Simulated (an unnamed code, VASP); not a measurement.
# VSe2: VASP beside the unnamed code

One calculation is typed for both programs; each brings its own data sets and cutoff. How far apart do they land?

Method: plane waves, with VASP 6.6.1 beside it; single point at PBEsol and band structure at PBEsol, in the unnamed code.

## (1) Set-up

Symmetry: P-3m1, No. 164, trigonal system. Conventional cell: a = 3.426 Å, b = 3.426 Å, c = 6.350 Å, α = 90.00°, β = 90.00°, γ = 120.00°. Nearest to V lie 6 Se at 2.50 Å. Nearest to Se lie 3 V at 2.50 Å. Farther neighbours and most contacts between anions are not listed.

Structure file:

```cif
data_structure
_symmetry_space_group_name_H-M 'P-3m1'
_symmetry_Int_Tables_number 164
_cell_length_a 3.4263
_cell_length_b 3.4263
_cell_length_c 6.3497
_cell_angle_alpha 90.000
_cell_angle_beta 90.000
_cell_angle_gamma 120.000
_cell_volume 64.56
loop_
_atom_site_label
_atom_site_type_symbol
_atom_site_symmetry_multiplicity
_atom_site_Wyckoff_symbol
_atom_site_fract_x
_atom_site_fract_y
_atom_site_fract_z
_atom_site_occupancy
V1 V 1 a 0.00000 0.00000 0.00000 1
Se1 Se 2 d 0.66667 0.33333 0.75873 1
```

## (2) VASP: single point, PBEsol

With cell and atoms fixed, the geometry can't cause a difference; cores, projectors, grids and the points listed under the comparison can.

Lines of VASP's logs that name or quote its potential files are left out.

The input, INCAR:

```
SYSTEM = VSe2
PREC = Accurate
ENCUT = 400
EDIFF = 1E-06
NELM = 100
ISMEAR = -1
SIGMA = 0.05
LREAL = .FALSE.
ALGO = Normal
GGA = PS
NBANDS = 22
ISPIN = 2
MAGMOM = 2 0 0
LASPH = .TRUE.
LMAXMIX = 4
LORBIT = 11
LWAVE = .FALSE.
LCHARG = .TRUE.
ISIF = 2
LELF = .TRUE.
LVHAR = .TRUE.
```

The input, POSCAR:

```
VSe2
1.0
    3.4263092216      0.0000000000      0.0000000000
   -1.7131546108      2.9672708271      0.0000000000
    0.0000000000      0.0000000000      6.3497077700
V Se
1 2
Direct
    0.0000000000      0.0000000000      0.0000000000
    0.6666666700      0.3333333300      0.7587290600
    0.3333333300      0.6666666700      0.2412709400
```

The input, KPOINTS:

```
Automatic mesh
0
Gamma
9 9 4
0 0 0
```

The projector-augmented-wave data sets are V_sv and Se (PBE family, release 64).

On the command line:

```sh
mpirun -np 4 vasp_std
```

Numbers of over 12 decimals in the logs are rounded to 6 here.

Log:

```text
[banner, memory and clock lines left out]
running    4 mpi-ranks, on    1 nodes
 distrk:  each k-point on    4 cores,    1 groups
 distr:  one band on    1 cores,    4 groups

 POSCAR found type information on POSCAR V Se
 POSCAR found :  2 types and       3 ions
|                                                                             |
|               ----> ADVICE to this user running VASP <----                  |
|                                                                             |
|     You enforced a specific xc type in the INCAR file but a different       |
|     [... a line on the potential file left out ...]
|     I HOPE YOU KNOW WHAT YOU ARE DOING!                                     |
|                                                                             |

 LDA part: xc-table for (Slater+PW92), standard interpolation
|                                                                             |
|           W    W    AA    RRRRR   N    N  II  N    N   GGGG   !!!           |
|           W    W   A  A   R    R  NN   N  II  NN   N  G    G  !!!           |
|           W    W  A    A  R    R  N N  N  II  N N  N  G       !!!           |
|           W WW W  AAAAAA  RRRRR   N  N N  II  N  N N  G  GGG   !            |
|           WW  WW  A    A  R   R   N   NN  II  N   NN  G    G                |
|           W    W  A    A  R    R  N    N  II  N    N   GGGG   !!!           |
|                                                                             |
|     The number of bands has been changed from the values supplied in        |
|     The orbitals not found in the WAVECAR file will be initialized with     |
|     random numbers, which is usually adequate. For correlated               |
|     calculations, however, you should redo the groundstate calculation.     |
|     I found NBANDS = 22. Now, NBANDS = 24.                                  |
|                                                                             |

 POSCAR, INCAR and KPOINTS ok, starting setup
 FFT: planning ... GRIDC
 FFT: planning ... GRID_SOFT
 FFT: planning ... GRID
 WAVECAR not read
 entering main loop
       N       E                     dE             d eps       ncg     rms          rms(c)
DAV:   1     0.156886563555E+03    0.15689E+03   -0.10223E+04  4456   0.797E+02
DAV:   2    -0.145481796887E+02   -0.17143E+03   -0.16462E+03  4776   0.246E+02
DAV:   3    -0.221598541596E+02   -0.76117E+01   -0.75632E+01  5080   0.520E+01
DAV:   4    -0.222158140172E+02   -0.55960E-01   -0.55951E-01  4584   0.495E+00
DAV:   5    -0.222161644312E+02   -0.35041E-03   -0.35041E-03  5144   0.423E-01    0.209E+01
DAV:   6    -0.254525025145E+02   -0.32363E+01   -0.64709E+01  4208   0.416E+01    0.269E+01
DAV:   7    -0.203263227173E+02    0.51262E+01   -0.89315E+01  4688   0.467E+01    0.990E+00
DAV:   8    -0.195385177793E+02    0.78780E+00   -0.23451E+00  4408   0.848E+00    0.432E+00
DAV:   9    -0.194097656654E+02    0.12875E+00   -0.45021E-01  4784   0.357E+00    0.128E+00
DAV:  10    -0.194047546757E+02    0.50110E-02   -0.61042E-02  4720   0.127E+00    0.745E-01
DAV:  11    -0.194067669677E+02   -0.20123E-02   -0.24865E-02  4544   0.604E-01    0.167E-01
DAV:  12    -0.194072591686E+02   -0.49220E-03   -0.13136E-03  4704   0.184E-01    0.133E-01
DAV:  13    -0.194075242945E+02   -0.26513E-03   -0.56565E-04  4792   0.103E-01    0.717E-02
DAV:  14    -0.194076003700E+02   -0.76076E-04   -0.26901E-04  4824   0.615E-02    0.312E-02
DAV:  15    -0.194076048491E+02   -0.44791E-05   -0.28976E-05  4736   0.292E-02    0.127E-02
DAV:  16    -0.194076054883E+02   -0.63920E-06   -0.69508E-06  4392   0.123E-02
   1 F= -.19407605E+02 E0= -.19402642E+02  d E =-.992618E-02  mag=     0.7532
```

Parts of OUTCAR (step 2):

```text
ion  position               nearest neighbor table
   1  0.000  0.000  0.000-   2 2.50   3 2.50   3 2.50   2 2.50   2 2.50   3 2.50
   2  0.667  0.333  0.759-   1 2.50   1 2.50   1 2.50
   3  0.333  0.667  0.241-   1 2.50   1 2.50   1 2.50

  LATTYP: Found a hexagonal cell.
 ALAT       =     3.4263092216
 C/A-ratio  =     1.8532208739

 Subroutine GETGRP returns: Found 12 space group operations
 (whereof 12 operations were pure point group operations)

The static configuration has the point symmetry D_3d.

 Found     43 irreducible k-points:

   k-points           NKPTS =     43   k-points in BZ     NKDIM =     43   number of bands    NBANDS=     24

   dimension x,y,z NGX =    24 NGY =   24 NGZ =   42
   dimension x,y,z NGXF=    48 NGYF=   48 NGZF=   84

   ENCUT  =  400.0 eV  29.40 Ry    5.42 a.u.   5.59  5.59 10.35*2*pi/ulx,y,z

   NELECT =      25.0000    total number of electrons

 k-points in reciprocal lattice and weights: Automatic mesh
   0.00000000  0.00000000  0.00000000       0.003
   0.11111111 -0.00000000  0.00000000       0.019
   0.22222222  0.00000000  0.00000000       0.019
   0.33333333  0.00000000  0.00000000       0.019
   0.44444444  0.00000000  0.00000000       0.019
   0.11111111  0.11111111  0.00000000       0.019
   0.22222222  0.11111111  0.00000000       0.037
   0.33333333  0.11111111  0.00000000       0.037
   0.44444444  0.11111111  0.00000000       0.019
[...]
0.33333333  0.22222222  0.50000000       0.037
   0.33333333  0.33333333  0.50000000       0.006

 average (electrostatic) potential at core
       1 -76.3074       2 -53.5970       3 -53.5970

 E-fermi :   4.5469

 spin component 1
 k-point     1 :       0.0000    0.0000    0.0000
  band No.  band energies     occupation
    ...
      9       1.9430      1.00000
     10       3.9971      0.99998
     11       3.9971      0.99998
     12       4.0464      0.99995
     13       4.1422      0.99969
     14       5.1954      0.00000
     15       5.1954      0.00000
     16       7.5548      0.00000
     17       7.5548      0.00000
     18      10.0605      0.00000
    ...

 k-point     2 :       0.1111   -0.0000    0.0000
  band No.  band energies     occupation
    ...
      9       1.9898      1.00000
     10       3.3710      1.00000
     11       3.7206      1.00000
     12       4.0623      0.99994
     13       4.1694      0.99947
     14       4.9601      0.00026
     15       5.3119      0.00000
     16       6.9953      0.00000
     17       7.4484      0.00000
     18      10.7150      0.00000
    ...

 k-point     3 :       0.2222    0.0000    0.0000
  band No.  band energies     occupation
    ...
      9       1.7879      1.00000
     10       2.0616      1.00000
     11       3.3174      1.00000
     12       3.7234      1.00000
     13       3.9501      0.99999
     14       4.9794      0.00017
     15       5.2760      0.00000
     16       6.7912      0.00000
     17       7.3659      0.00000
     18      11.4178      0.00000
    ...

 k-point     4 :       0.3333    0.0000    0.0000
  band No.  band energies     occupation
    ...
      9       0.5961      1.00000
     10       2.0071      1.00000
     11       2.7610      1.00000
     12       3.1846      1.00000
     13       3.8245      1.00000
     14       5.0135      0.00009
     15       5.1421      0.00001
     16       7.0881      0.00000
     17       7.4254      0.00000
     18      10.8663      0.00000
    ...

 k-point     5 :       0.4444    0.0000    0.0000
  band No.  band energies     occupation
    ...
      9       1.1748      1.00000
     10       1.8933      1.00000
     11       1.9828      1.00000
     12       3.2440      1.00000
     13       3.7501      1.00000
     14       4.8000      0.00629
     15       5.2135      0.00000
     16       7.0850      0.00000
     17       7.4873      0.00000
     18      10.5679      0.00000
    ...

 k-point     6 :       0.1111    0.1111    0.0000
  band No.  band energies     occupation
    ...
      9       1.9564      1.00000
     10       2.4721      1.00000
     11       3.0447      1.00000
     12       4.0139      0.99998
     13       4.0740      0.99992
     14       4.9845      0.00016
     15       5.2810      0.00000
     16       6.9770      0.00000
     17       7.0329      0.00000
     18      11.4740      0.00000
    ...

  Total       -2.4919134     -2.4919134     -0.9243187     -0.0000000      0.0000000     -0.0000000
  in kB      -61.8452078    -61.8452078    -22.9400759     -0.0000000      0.0000000     -0.0000000
  external PRESSURE =     -48.8768305 kB  Pullay stress =       0.0000000 kB

  energy-cutoff  :      400.00
  volume of cell :       64.56
      direct lattice vectors                 reciprocal lattice vectors
     3.426309222  0.000000000  0.000000000     0.291859238  0.168505010  0.000000000
    -1.713154611  2.967270827  0.000000000     0.000000000  0.337010020  0.000000000
     0.000000000  0.000000000  6.349707770     0.000000000  0.000000000  0.157487563

 POSITION                                       TOTAL-FORCE (eV/Angst)
 -----------------------------------------------------------------------------------
      0.00000      0.00000      0.00000        -0.000000      0.000000      0.000000
      1.71315      0.98909      4.81771         0.000000      0.000000      0.110467
     -0.00000      1.97818      1.53200        -0.000000      0.000000     -0.110467
 -----------------------------------------------------------------------------------
    total drift:                               -0.000000     -0.000000     -0.000000

  FREE ENERGIE OF THE ION-ELECTRON SYSTEM (eV)
  ---------------------------------------------------
  free  energy   TOTEN  =       -19.4076054883 eV

  energy  without entropy=      -19.3976793066  energy(sigma->0) =      -19.40264240

 total charge
# of ion       s       p       d       tot
------------------------------------------
    1        2.241   6.206   2.999  11.447
    2        1.480   2.302   0.045   3.827
    3        1.480   2.302   0.045   3.827
--------------------------------------------------
tot          5.201  10.811   3.089  19.101

 magnetization (x)
# of ion       s       p       d       tot
------------------------------------------
    1        0.012   0.006   0.784   0.802
    2       -0.001  -0.057   0.004  -0.053
    3       -0.001  -0.057   0.004  -0.053
--------------------------------------------------
tot          0.010  -0.108   0.793   0.695

[... 6 further parts left out ...]
```

The cell holds one magnetic atom, so no antiferromagnetic order fits into it. With spin, VASP writes an ELF for each channel. At this level the cell is under a tension of 4.9 GPa, so at these settings it is away from equilibrium.

## (3) the unnamed code: single point, PBEsol

The unnamed code runs on its default PAW (the set named soft_2) files.

The same cell, functional, mesh and smearing now go to the unnamed code, which takes its cutoff from its data sets.

The input, input.yaml:

```yaml
crystal:
  lattice:
    - [3.4263092216, 0.0, 0.0]
    - [-1.7131546108, 2.9672708271, 0.0]
    - [0.0, 0.0, 6.34970777]
  atoms:
    - { symbol: V, position: [0.0, 0.0, 0.0], spin: 2.0 }
    - { symbol: Se, position: [0.66666667, 0.33333333, 0.75872906] }
    - { symbol: Se, position: [0.33333333, 0.66666667, 0.24127094] }
hamiltonian:
  xc: pbesol
  pseudopotentials: { kind: paw }
magnetization:
  spin_polarized: true
kpoints:
  mp_grid: { grid: [9, 9, 4] }
scf:
  occupations: { method: fermi_dirac, width: 0.05 }
  n_extra_bands: 7
output:
  forces: true
  stress: true
  eigenvalues: true
```

On the command line:

```sh
dft run input.yaml --threads 2 --pin off --max-ram 4608MiB --backend cpu --events-out ev --progress --plain --runs-dir out
```

Log:

```text
scf.n_extra_bands = 7 over 23 filled bands (N_el = 45.0): the run solves 30 bands
Engine: dft, aarch64-unknown-linux-gnu
Pseudopotentials: kind: paw
Pseudopotential: V, paw, valence charge 13, recommended cutoff 420 eV (normal), V.paw
Pseudopotential: Se, paw, valence charge 16, recommended cutoff 420 eV (normal), Se.paw
Functional definition: PBEsol
  exchange = pbesol_x
  correlation = pbesol_c
Crystal: 3 atoms, lattice volume = 64.556 Å³
Basis set: ecut = 420 eV, 1269 PW (Γ), exchange–correlation on 48×48×90 points (8 copies of the dense FFT grid, shifted against one another)
Bands: 30, of which v1, the nominal top of the filled ones, is band 23 counted from 1 (22 counted from 0)
Symmetry: 12 space group operations
Space group: P-3m1 (ITA 164), of the structure as read, at distance tolerance 4.0e-5 Å
Magnetic group: BNS 164.85 (UNI 1315), of the structure as read, at distance tolerance 4.0e-5 Å
k-points: 43 of 324
Non-local potential: V, projectors of the file, l = 0: 3, l = 1: 2, l = 2: 3, l = 3: 1
Non-local potential: Se, projectors of the file, l = 0: 2, l = 1: 2, l = 2: 3, l = 3: 1
PAW form: soft (Blöchl's): semilocal exchange-correlation on the pseudo side does not see the compensation charge
PAW frozen core: V, regenerated for the run's functional, and the local potential with it (the file was generated under x = pbe(κ = 0.804, μ = 0.219515), c = pbe(β = 0.066725))
PAW frozen core: Se, regenerated for the run's functional, and the local potential with it (the file was generated under x = pbe(κ = 0.804, μ = 0.219515), c = pbe(β = 0.066725))
PAW one-centre angular grid: V, 590 points (default); XC on 64 Gauss nodes
PAW one-centre angular grid: Se, 590 points (default); XC on 64 Gauss nodes
Initial density: superposition of atomic densities (chi_scale 0.1, normalization cell, long waves kept (reshape's long-wave potential 0.08 eV rms))
Starting moments: Σ|m| = 2 μB on 1 of 3 sites
Initial wavefunctions: pseudopotential atomic-orbital guess
Functional: x = pbesol(κ = 0.804, μ = 0.123457), c = pbesol(β = 0.046)
SCF iter   1: F=—  HF=-13736.446187 eV  |F-HF|=—  |Δ(HF+E_count)|=         —  Δρ=4.64e-2 (↑3.09e-2 ↓4.64e-2)  dr2=5.04e0  dr2_m=6.12e-1  M=0.893 μB ∫|m|=1.179 μB  β_m=0.30  ethr=3.10e-3  ⟨swp⟩=5.8  Hψ=9793  notcnv=0  defer=4
Mixer restart at iter 1: flushing history
preconditioner: auto → Kerker (q_TF=auto, 2.569 Å⁻¹)  [metal: Δε(μ)=0.037 eV  Ē_g=9.123 eV  σ=0.050 eV  W_gap=0.18  n_scr=22 (ndim 8)  ℏωp=19.1 eV  f_vac=0.044  D(μ)=1.47/eV (n_scr^D=4)]
spin=Collinear: Kerker preconditioning applied to the charge; magnetization (m = ρ↑ − ρ↓) channel mixes plain (no charge-response kernel on spin).
SCF iter   2: F=—  HF=-13736.405856 eV  |F-HF|=—  |Δ(HF+E_count)|=   4.03e-2  Δρ=3.50e-2 (↑2.26e-2 ↓3.50e-2)  dr2=3.81e0  dr2_m=3.11e-1  M=0.877 μB ∫|m|=1.183 μB  β_m=0.65  ethr=3.10e-3  ⟨swp⟩=2.0  Hψ=3751  notcnv=0  defer=104
SCF iter   3: F=—  HF=-13735.642117 eV  |F-HF|=—  |Δ(HF+E_count)|=   7.64e-1  Δρ=7.90e-3 (↑7.90e-3 ↓7.06e-3)  dr2=3.20e-1  dr2_m=1.33e-3  M=0.765 μB ∫|m|=1.072 μB  β_m=0.71  ethr=3.10e-3  ⟨swp⟩=3.0  Hψ=4051  notcnv=0  defer=104
SCF iter   4: F=—  HF=-13735.743316 eV  |F-HF|=—  |Δ(HF+E_count)|=   1.01e-1  Δρ=4.54e-3 (↑4.41e-3 ↓4.54e-3)  dr2=1.03e-1  dr2_m=3.05e-4  M=0.755 μB ∫|m|=1.044 μB  β_m=0.85  ethr=7.11e-4  ⟨swp⟩=2.3  Hψ=4575  notcnv=0  defer=94
SCF iter   5: F=—  HF=-13735.774528 eV  |F-HF|=—  |Δ(HF+E_count)|=   3.12e-2  Δρ=1.55e-3 (↑1.51e-3 ↓1.55e-3)  dr2=2.19e-2  dr2_m=1.07e-5  M=0.753 μB ∫|m|=1.035 μB  β_m=0.86  ethr=2.29e-4  ⟨swp⟩=2.8  Hψ=4449  notcnv=0  defer=94
SCF iter   6: F=—  HF=-13735.771460 eV  |F-HF|=—  |Δ(HF+E_count)|=   3.07e-3  Δρ=1.15e-3 (↑1.15e-3 ↓8.79e-4)  dr2=8.87e-3  dr2_m=2.99e-5  M=0.753 μB ∫|m|=1.035 μB  β_m=0.93  ethr=4.87e-5  ⟨swp⟩=2.0  Hψ=5238  notcnv=0  defer=94
SCF iter   7: F=—  HF=-13735.771937 eV  |F-HF|=—  |Δ(HF+E_count)|=   4.76e-4  Δρ=1.14e-3 (↑1.14e-3 ↓4.35e-4)  dr2=2.30e-3  dr2_m=9.59e-5  M=0.752 μB ∫|m|=1.034 μB  β_m=0.96  ethr=1.97e-5  ⟨swp⟩=2.1  Hψ=3600  notcnv=0  defer=94
SCF iter   8: F=—  HF=-13735.772122 eV  |F-HF|=—  |Δ(HF+E_count)|=   1.85e-4  Δρ=7.85e-4 (↑7.85e-4 ↓5.95e-4)  dr2=1.60e-3  dr2_m=6.27e-6  M=0.749 μB ∫|m|=1.029 μB  β_m=0.82  ethr=5.12e-6  ⟨swp⟩=2.0  Hψ=4897  notcnv=0  defer=94
SCF iter   9: F=—  HF=-13735.772168 eV  |F-HF|=—  |Δ(HF+E_count)|=   4.57e-5  Δρ=2.52e-4 (↑2.51e-4 ↓2.52e-4)  dr2=2.11e-4  dr2_m=1.08e-7  M=0.751 μB ∫|m|=1.032 μB  β_m=0.91  ethr=3.55e-6  ⟨swp⟩=1.5  Hψ=2685  notcnv=0  defer=94
SCF iter  10: F=—  HF=-13735.772199 eV  |F-HF|=—  |Δ(HF+E_count)|=   3.12e-5  Δρ=5.56e-5 (↑4.18e-5 ↓5.56e-5)  dr2=8.78e-6  dr2_m=4.27e-8  M=0.752 μB ∫|m|=1.034 μB  β_m=0.96  ethr=4.69e-7  ⟨swp⟩=2.0  Hψ=2981  notcnv=0  defer=94
SCF iter  11: F=—  HF=-13735.772203 eV  |F-HF|=—  |Δ(HF+E_count)|=   3.67e-6  Δρ=1.99e-5 (↑1.99e-5 ↓1.77e-5)  dr2=1.38e-6  dr2_m=1.43e-9  M=0.752 μB ∫|m|=1.034 μB  β_m=0.98  ethr=1.95e-8  ⟨swp⟩=2.0  Hψ=3203  notcnv=0  defer=94
SCF iter  12: F=—  HF=-13735.772203 eV  |F-HF|=—  |Δ(HF+E_count)|=   1.99e-7  Δρ=3.08e-6 (↑3.08e-6 ↓2.02e-6)  dr2=2.00e-8  dr2_m=2.86e-10  M=0.752 μB ∫|m|=1.035 μB  β_m=0.99  ethr=3.08e-9  ⟨swp⟩=2.0  Hψ=3066  notcnv=0  defer=94
SCF iter  13: F=-13735.772203 eV  HF=-13735.772203 eV  |F-HF|=5.19e-8  |Δ(HF+E_count)|=   1.41e-8  Δρ=3.86e-6 (↑3.86e-6 ↓3.26e-6)  dr2=5.66e-8  dr2_m=6.84e-11  M=0.752 μB ∫|m|=1.035 μB  ethr=4.44e-11  ⟨swp⟩=7.9  Hψ=10128  notcnv=0
SCF 1 converged in 13 iterations: F = -13735.772203 eV  dr2 = 5.66e-8
  greatest PAW one-centre occupation: 1.000 electrons in one spin orbital (limit 2), on the Se atom at site 2 (counted from 0), in its partial waves of l = 2
SCF converged after 13 iterations
Magnetization: 0.7520 μB (22.8760 up, 22.1240 down)
Absolute magnetization: 1.0294 μB (∫|ρ↑−ρ↓|, with the PAW one-centre terms)
Spin contamination: 0.0334 ħ² per cell (⟨S²⟩ above its minimum at these occupations)
Per-site moments (μB) at R_I (Å): [(0.748695, 1.032093), (-0.048251, 1.032093), (-0.048251, 1.032093)]
Free energy (F): -13735.772203 eV
Harris-Foulkes:  -13735.772203 eV  (|F-HF|=5.19e-8)
Internal energy: -13735.762290 eV  (E = F + TS)
E sigma→0 (E₀):  -13735.767246 eV
Entropy (-TS):   -0.009913 eV (-3.304 meV/atom)
Fermi energy:    9.524686 eV
--- Per-component energies (eV) ---
  E_band       = -972.297310
  E_kinetic    = 570.653196
  E_local      = -6443.455389  (includes V_loc(G=0)·N_el)
  E_nonlocal   = -1229.054537
  E_hartree    = 3125.520599
  E_xc         = -335.354147
  E_vxc        = -359.970592  (∫ρ·V_xc dr)
  E_paw        = -4821.937016  (= ΣΔE_a)
  E_vpaw       = 238.498707  (= ΣTr[D̂ρ^β])
  E_aug_tail   = -0.000898  (compensation charges beyond the density's cutoff)
  E_ewald      = -4604.300679
  E_core_change = 2.166580  (= ΣΔE_core)
  E_smearing   = -0.009913  (= −TS)
  E_closure    = -0.000000  (closes the sum)
  Σ components = -13735.772203   (vs F -13735.772203, Δ=0.00e0)
--- Forces (eV/Å), atoms counted from 1 ---
  atom   1  V     -0.00000000     0.00000000     0.00000000
  atom   2  Se     0.00000000    -0.00000000     0.13888774
  atom   3  Se    -0.00000000     0.00000000    -0.13888774
  max |Σ_I F_I| component: 2.31e-18 eV/Å
--- Stress (GPa, compression-positive) ---
       -6.018380      -0.000000      -0.000000
       -0.000000      -6.018380       0.000000
        0.000000       0.000000      -2.154414
  P = ⅓ Tr σ = -4.7304 GPa (-47.304 kbar)
--- Band table (eV; the first three rows and the last of 86) ---
  k-point 0 ↑: bands = [... 19 lower, 8.9773, 8.9773, 9.0182, 9.1198, 10.1668, 10.1668, 12.5294, 12.5294, ... 3 higher]
  k-point 1 ↑: bands = [... 19 lower, 7.8094, 8.9752, 8.9752, 9.5877, 10.1131, 10.1131, 12.6093, 12.6093, ... 3 higher]
  k-point 2 ↑: bands = [... 19 lower, 6.9381, 8.9731, 8.9731, 9.6854, 10.0618, 10.0618, 12.6877, 12.6877, ... 3 higher]
  k-point 42 ↓: bands = [... 19 lower, 6.1685, 7.1096, 7.1096, 10.4911, 10.5405, 10.5405, 12.3768, 12.3768, ... 3 higher]
```

It took 11 s on 2 threads of Arm Neoverse N1, shared host; peak memory 0.43 GiB; 21 s of CPU time.

The column dr2 measures how far the density is from self-consistency, as an energy; F and HF (Harris–Foulkes) agree once it is small.

The run ends at a pressure of -4.73 GPa, with forces up to 0.14 eV/Å.

(Part 1 of 2 ends here.)

[Lines on the potential files, build, host, timing and source positions are cut from VASP's logs without a mark.]

[Logs are printed without paths, hosts, clocks, repeated set-up lines and the standing remarks that a program may print on its own settings, such as how far it seeks lower states.]

[Hosts, paths, dates, database ids (printed as entryN), source tags and the programs' standing remarks are cut or masked in the printed files.]
